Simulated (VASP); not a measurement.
# Sc8Cl7 (a cell with a defect) in VASP: further runs, part 2 of 2

VASP 6.6.1. Earlier steps stand in the parts before.

## Step 4: Single point, PBE

File INCAR:

```
SYSTEM = Sc8Cl7
PREC = Accurate
ENCUT = 520
EDIFF = 1E-6
ISMEAR = 1
SIGMA = 0.15
LREAL = Auto
LASPH = .TRUE.
NELM = 80
ALGO = Fast
ISIF = 2
LWAVE = .FALSE.
LCHARG = .FALSE.
GGA = PE
NBANDS = 82
```

File KPOINTS:

```
regular mesh
0
G
  2 2 2
  0 0 0
```

File POSCAR:

```
Sc8Cl7
1.0
    7.0402742300     -0.0000005800     -0.0000001300
   -3.5201366200      6.0970566200     -0.0000000500
   -1.7600683100      1.0161763700      9.0241650100
Cl Sc
7 8
Direct
   -0.0049345837      0.2482437365     -0.0020844021
    0.3286400823      0.2078417381      0.8172472517
    0.1659890767      0.7441199273      0.1871966057
    0.3540558296      0.7694876201      0.8161305867
    0.6686001319      0.2912247330      0.1820852234
    0.6441616773      0.7289882903      0.1828437444
    0.8328478747      0.7543589553      0.8119252183
    0.1334346729      0.4301194801      0.6891916351
    0.3670209093      0.0637084238      0.3428040209
    0.1163371418      0.9166133964      0.6160527932
    0.3863139524      0.5930070596      0.3837381161
    0.6320026079      0.4341029630      0.6572028656
    0.8657581899      0.0699762192      0.3078319283
    0.6127759726      0.9058205276      0.6156089919
    0.8822779221      0.5822904254      0.3827650691
```

Potentials or basis: VASP PAW PBE potentials, release 64 (Cl, Sc_sv).

The run is started by

```bash
cat potpaw_PBE.64/Cl/POTCAR potpaw_PBE.64/Sc_sv/POTCAR > POTCAR
mpirun -np 1 vasp_std > vasp.out
```

OUTCAR:

```text
SYSTEM = Sc8Cl7
   PREC = Accurate
   ENCUT = 520
   EDIFF = 1E-6
   ISMEAR = 1
   LREAL = Auto
   LASPH = .TRUE.
   NELM = 80
   ISIF = 2
   GGA = PE

 ion  position               nearest neighbor table
   1  0.995  0.248  0.998-  13 3.02   8 3.03
   2  0.329  0.208  0.817-  12 2.49   8 2.56  10 2.69
   3  0.166  0.744  0.187-   9 2.53  11 2.59  15 2.62
   4  0.354  0.769  0.816-   8 2.48  14 2.56  10 2.67
   5  0.669  0.291  0.182-   9 2.49  13 2.56  15 2.69
   6  0.644  0.729  0.183-  13 2.48  11 2.56  15 2.67
   7  0.833  0.754  0.812-  12 2.53  14 2.58  10 2.62
   8  0.133  0.430  0.689-   4 2.48   2 2.56   1 3.03  11 3.33  15 3.34  10 3.42
   9  0.367  0.064  0.343-   5 2.49   3 2.53  10 3.07  14 3.13  11 3.33  15 3.42
  10  0.116  0.917  0.616-   7 2.62   4 2.67   2 2.69   9 3.07  15 3.10  13 3.35   8 3.42  12 3.42

  11  0.386  0.593  0.384-   6 2.56   3 2.59  14 3.00  12 3.14   9 3.33   8 3.33
  12  0.632  0.434  0.657-   2 2.49   7 2.53  15 3.08  11 3.14  14 3.34  10 3.42
  13  0.866  0.070  0.308-   6 2.48   5 2.56   1 3.02  10 3.35  14 3.35  15 3.43
  14  0.613  0.906  0.616-   4 2.56   7 2.58  11 3.00   9 3.13  12 3.34  13 3.35
  15  0.882  0.582  0.383-   3 2.62   6 2.67   5 2.69  12 3.08  10 3.10   8 3.34   9 3.42  13 3.43

  LATTYP: Found a base centered monoclinic cell.
 ALAT       =    12.1941126705
 B/A-ratio  =     0.5773502685
 C/A-ratio  =     0.7585783340
 COS(beta)  =    -0.2197092368

  Lattice vectors:

 A1 = (   3.5201366200,  -6.0970566200,   0.0000000500)
 A2 = (   7.0402742300,  -0.0000005800,  -0.0000001300)
 A3 = (  -1.7600683100,   1.0161763700,   9.0241650100)

Analysis of symmetry for initial positions (statically):
=====================================================================
 Subroutine PRICEL returns:
 Original cell was already a primitive cell.

 Routine SETGRP: Setting up the symmetry group for a
 base centered monoclinic supercell.

[... 165 lines left out ...]
   NGX = 27   NGY = 27   NGZ = 35

 number of electron     136.9999997 magnetization

 Free energy of the ion-electron system (eV)
  ---------------------------------------------------
  ext. energy  EPLUGINS =         0.00000000
  ---------------------------------------------------
  free energy    TOTEN  =       -80.38955733 eV

  energy without entropy =      -80.39883932  energy(sigma->0) =      -80.39265133

 E-fermi :   3.3878     XC(G=0):  -8.8800

 val. band max:        3.3811188595   @ k =   0.5000  -0.0000   0.0000
 cond. band min:       3.4433014868   @ k =   0.5000  -0.0000   0.5000
 fundamental gap:      0.0621826273
 Fermi energy:         3.3877710759

 k-point     1 :       0.0000    0.0000    0.0000
  band No.  band energies     occupation
      1     -46.9738      2.00000
      2     -46.9591      2.00000
      3     -46.6158      2.00000
      4     -46.6072      2.00000
      5     -46.4639      2.00000
      6     -46.4561      2.00000
[... 653 lines left out ...]
     79       4.8103     -0.00000
     80       4.9098     -0.00000
 [bands above 80 left out]

------------------------ aborting loop because EDIFF is reached ----------------------------------------

  FORCE on cell =-STRESS in cart. coord.  units (eV):
  Direction    XX          YY          ZZ          XY          YZ          ZX
  --------------------------------------------------------------------------------------
  -------------------------------------------------------------------------------------
  Total        1.1954473     -2.4327180     -4.9820386     -1.0320227      1.5183440     -2.1076356
  in kB        4.9445208    -10.0620283    -20.6063398     -4.2685760      6.2800624     -8.7174468
  external PRESSURE =      -8.5746158 kB  Pullay stress =       0.0000000 kB

 VOLUME and BASIS-vectors are now :
 -----------------------------------------------------------------------------
  energy-cutoff  :      520.00
  volume of cell :      387.36
      direct lattice vectors                 reciprocal lattice vectors
     7.040274230 -0.000000580 -0.000000130     0.142039929  0.082006776  0.018468925
    -3.520136620  6.097056620 -0.000000050     0.000000013  0.164013574 -0.018468933
    -1.760068310  1.016176370  9.024165010     0.000000002  0.000000002  0.110813577

 POSITION                                       TOTAL-FORCE (eV/Angst)
 -----------------------------------------------------------------------------------
      4.37528      2.52761      9.00535         0.006957      0.006296     -0.013228
      0.14367      2.09769      7.37497        -0.012181     -0.008408      0.025167
     -1.78027      4.72717      1.68929        -0.000378     -0.016860     -0.050081
     -1.65250      5.52094      7.36490        -0.008130     -0.000710      0.025042
      3.36150      1.96064      1.64317         0.019101      0.008455     -0.031432
      1.64712      4.63048      1.65001         0.010283      0.001646     -0.028669
      1.77899      5.42443      7.32695         0.000553      0.016732      0.051049
     -1.78769      3.32280      6.21938        -0.000792     -0.000333      0.000214
      1.75631      0.73678      3.09352        -0.011672      0.013685      0.048884
     -3.49185      6.21466      5.55936         0.022305      0.012415      0.000338
     -0.04312      4.00554      3.46292         0.014602     -0.012320      0.017191
      1.76465      3.31458      5.93071         0.004580     -0.012171     -0.056312
      5.30704      0.73946      2.77793        -0.005352     -0.009124      0.024153
      0.04199      6.14841      5.55536        -0.011611      0.009321     -0.016773
      3.48804      3.93921      3.45413        -0.028266     -0.008624      0.004456
 -----------------------------------------------------------------------------------
    total drift:                               -0.000118      0.001867      0.003339

  FREE ENERGIE OF THE ION-ELECTRON SYSTEM (eV)
  ---------------------------------------------------
  free  energy   TOTEN  =       -80.3895573313 eV

  energy  without entropy=      -80.3988393223  energy(sigma->0) =      -80.39265133
```

OSZICAR:

```text
N       E                     dE             d eps       ncg     rms          rms(c)
DAV:   1     0.275059906994E+04    0.27506E+04   -0.58453E+04  1336   0.163E+03
DAV:   2     0.347458865115E+03   -0.24031E+04   -0.23725E+04  1744   0.694E+02
DAV:   3    -0.428634873631E+02   -0.39032E+03   -0.37482E+03  2290   0.310E+02
[... 17 lines left out ...]
RMM:  21    -0.803895515681E+02   -0.75056E-05   -0.75378E-05  1329   0.187E-02    0.387E-03
RMM:  22    -0.803895543411E+02   -0.27730E-05   -0.36929E-05  1170   0.131E-02    0.304E-03
RMM:  23    -0.803895559680E+02   -0.16269E-05   -0.20547E-05  1127   0.810E-03    0.196E-03
RMM:  24    -0.803895567867E+02   -0.81867E-06   -0.10267E-05  1094   0.682E-03    0.833E-04
RMM:  25    -0.803895573313E+02   -0.54455E-06   -0.59034E-06  1074   0.625E-03
   1 F= -.80389557E+02 E0= -.80392651E+02  d E =0.928199E-02
```

stdout:

```text
POSCAR found type information on POSCAR ClSc
 POSCAR found :  2 types and      15 ions
 scaLAPACK will be used
 LDA part: xc-table for (Slater+PW92), standard interpolation
 POSCAR, INCAR and KPOINTS ok, starting setup
 FFT: planning ... GRIDC
 FFT: planning ... GRID_SOFT
 FFT: planning ... GRID
 WAVECAR not read
 entering main loop
```

Run time: 13 min. Hardware: 1 thread of Intel Xeon Platinum 8488C (Sapphire Rapids), shared host; peak memory 0.54 GiB.

What came out:

- Free energy: -80.3896 eV
- Pressure: -0.9 GPa
- Largest force: 0.058 eV/Å
- Band gap on the k mesh: none (metal or under the smearing width)

Forces in eV/Å, atoms in the order of the input:
```
Cl   0.007  0.006 -0.013
Cl  -0.012 -0.008  0.025
Cl   0.000 -0.017 -0.050
Cl  -0.008 -0.001  0.025
Cl   0.019  0.008 -0.031
Cl   0.010  0.002 -0.029
Cl   0.001  0.017  0.051
Sc  -0.001  0.000  0.000
Sc  -0.012  0.014  0.049
Sc   0.022  0.012  0.000
Sc   0.015 -0.012  0.017
Sc   0.005 -0.012 -0.056
Sc  -0.005 -0.009  0.024
Sc  -0.012  0.009 -0.017
Sc  -0.028 -0.009  0.004
```

Levels at points of the mesh, in eV from the Fermi level:
```csv
k point,band 66,band 67,band 68,band 69,band 70,band 71
"(0.00, 0.00, 0.00)",-0.48,-0.35,-0.26,-0.25,0.07,0.22
"(0.50, 0.00, 0.00)",-0.37,-0.19,-0.13,-0.01,0.28,0.30
"(0.00, 0.50, 0.00)",-0.43,-0.37,-0.30,0.14,0.25,0.49
"(0.50, 0.50, 0.00)",-0.38,-0.21,-0.14,0.06,0.16,0.40
"(0.00, 0.00, 0.50)",-0.45,-0.37,-0.27,-0.26,-0.02,0.10
"(0.50, 0.00, 0.50)",-0.37,-0.20,-0.11,0.06,0.24,0.37
"(0.00, 0.50, 0.50)",-0.45,-0.41,-0.29,0.11,0.21,0.49
"(0.50, 0.50, 0.50)",-0.38,-0.22,-0.09,0.08,0.08,0.48
```

Caveat: the k mesh is coarse (spacing up to 0.52 Å⁻¹), so the values aren't converged; an odd number of electrons without spin polarisation forces a metal; a magnetic or distorted state may lie lower.
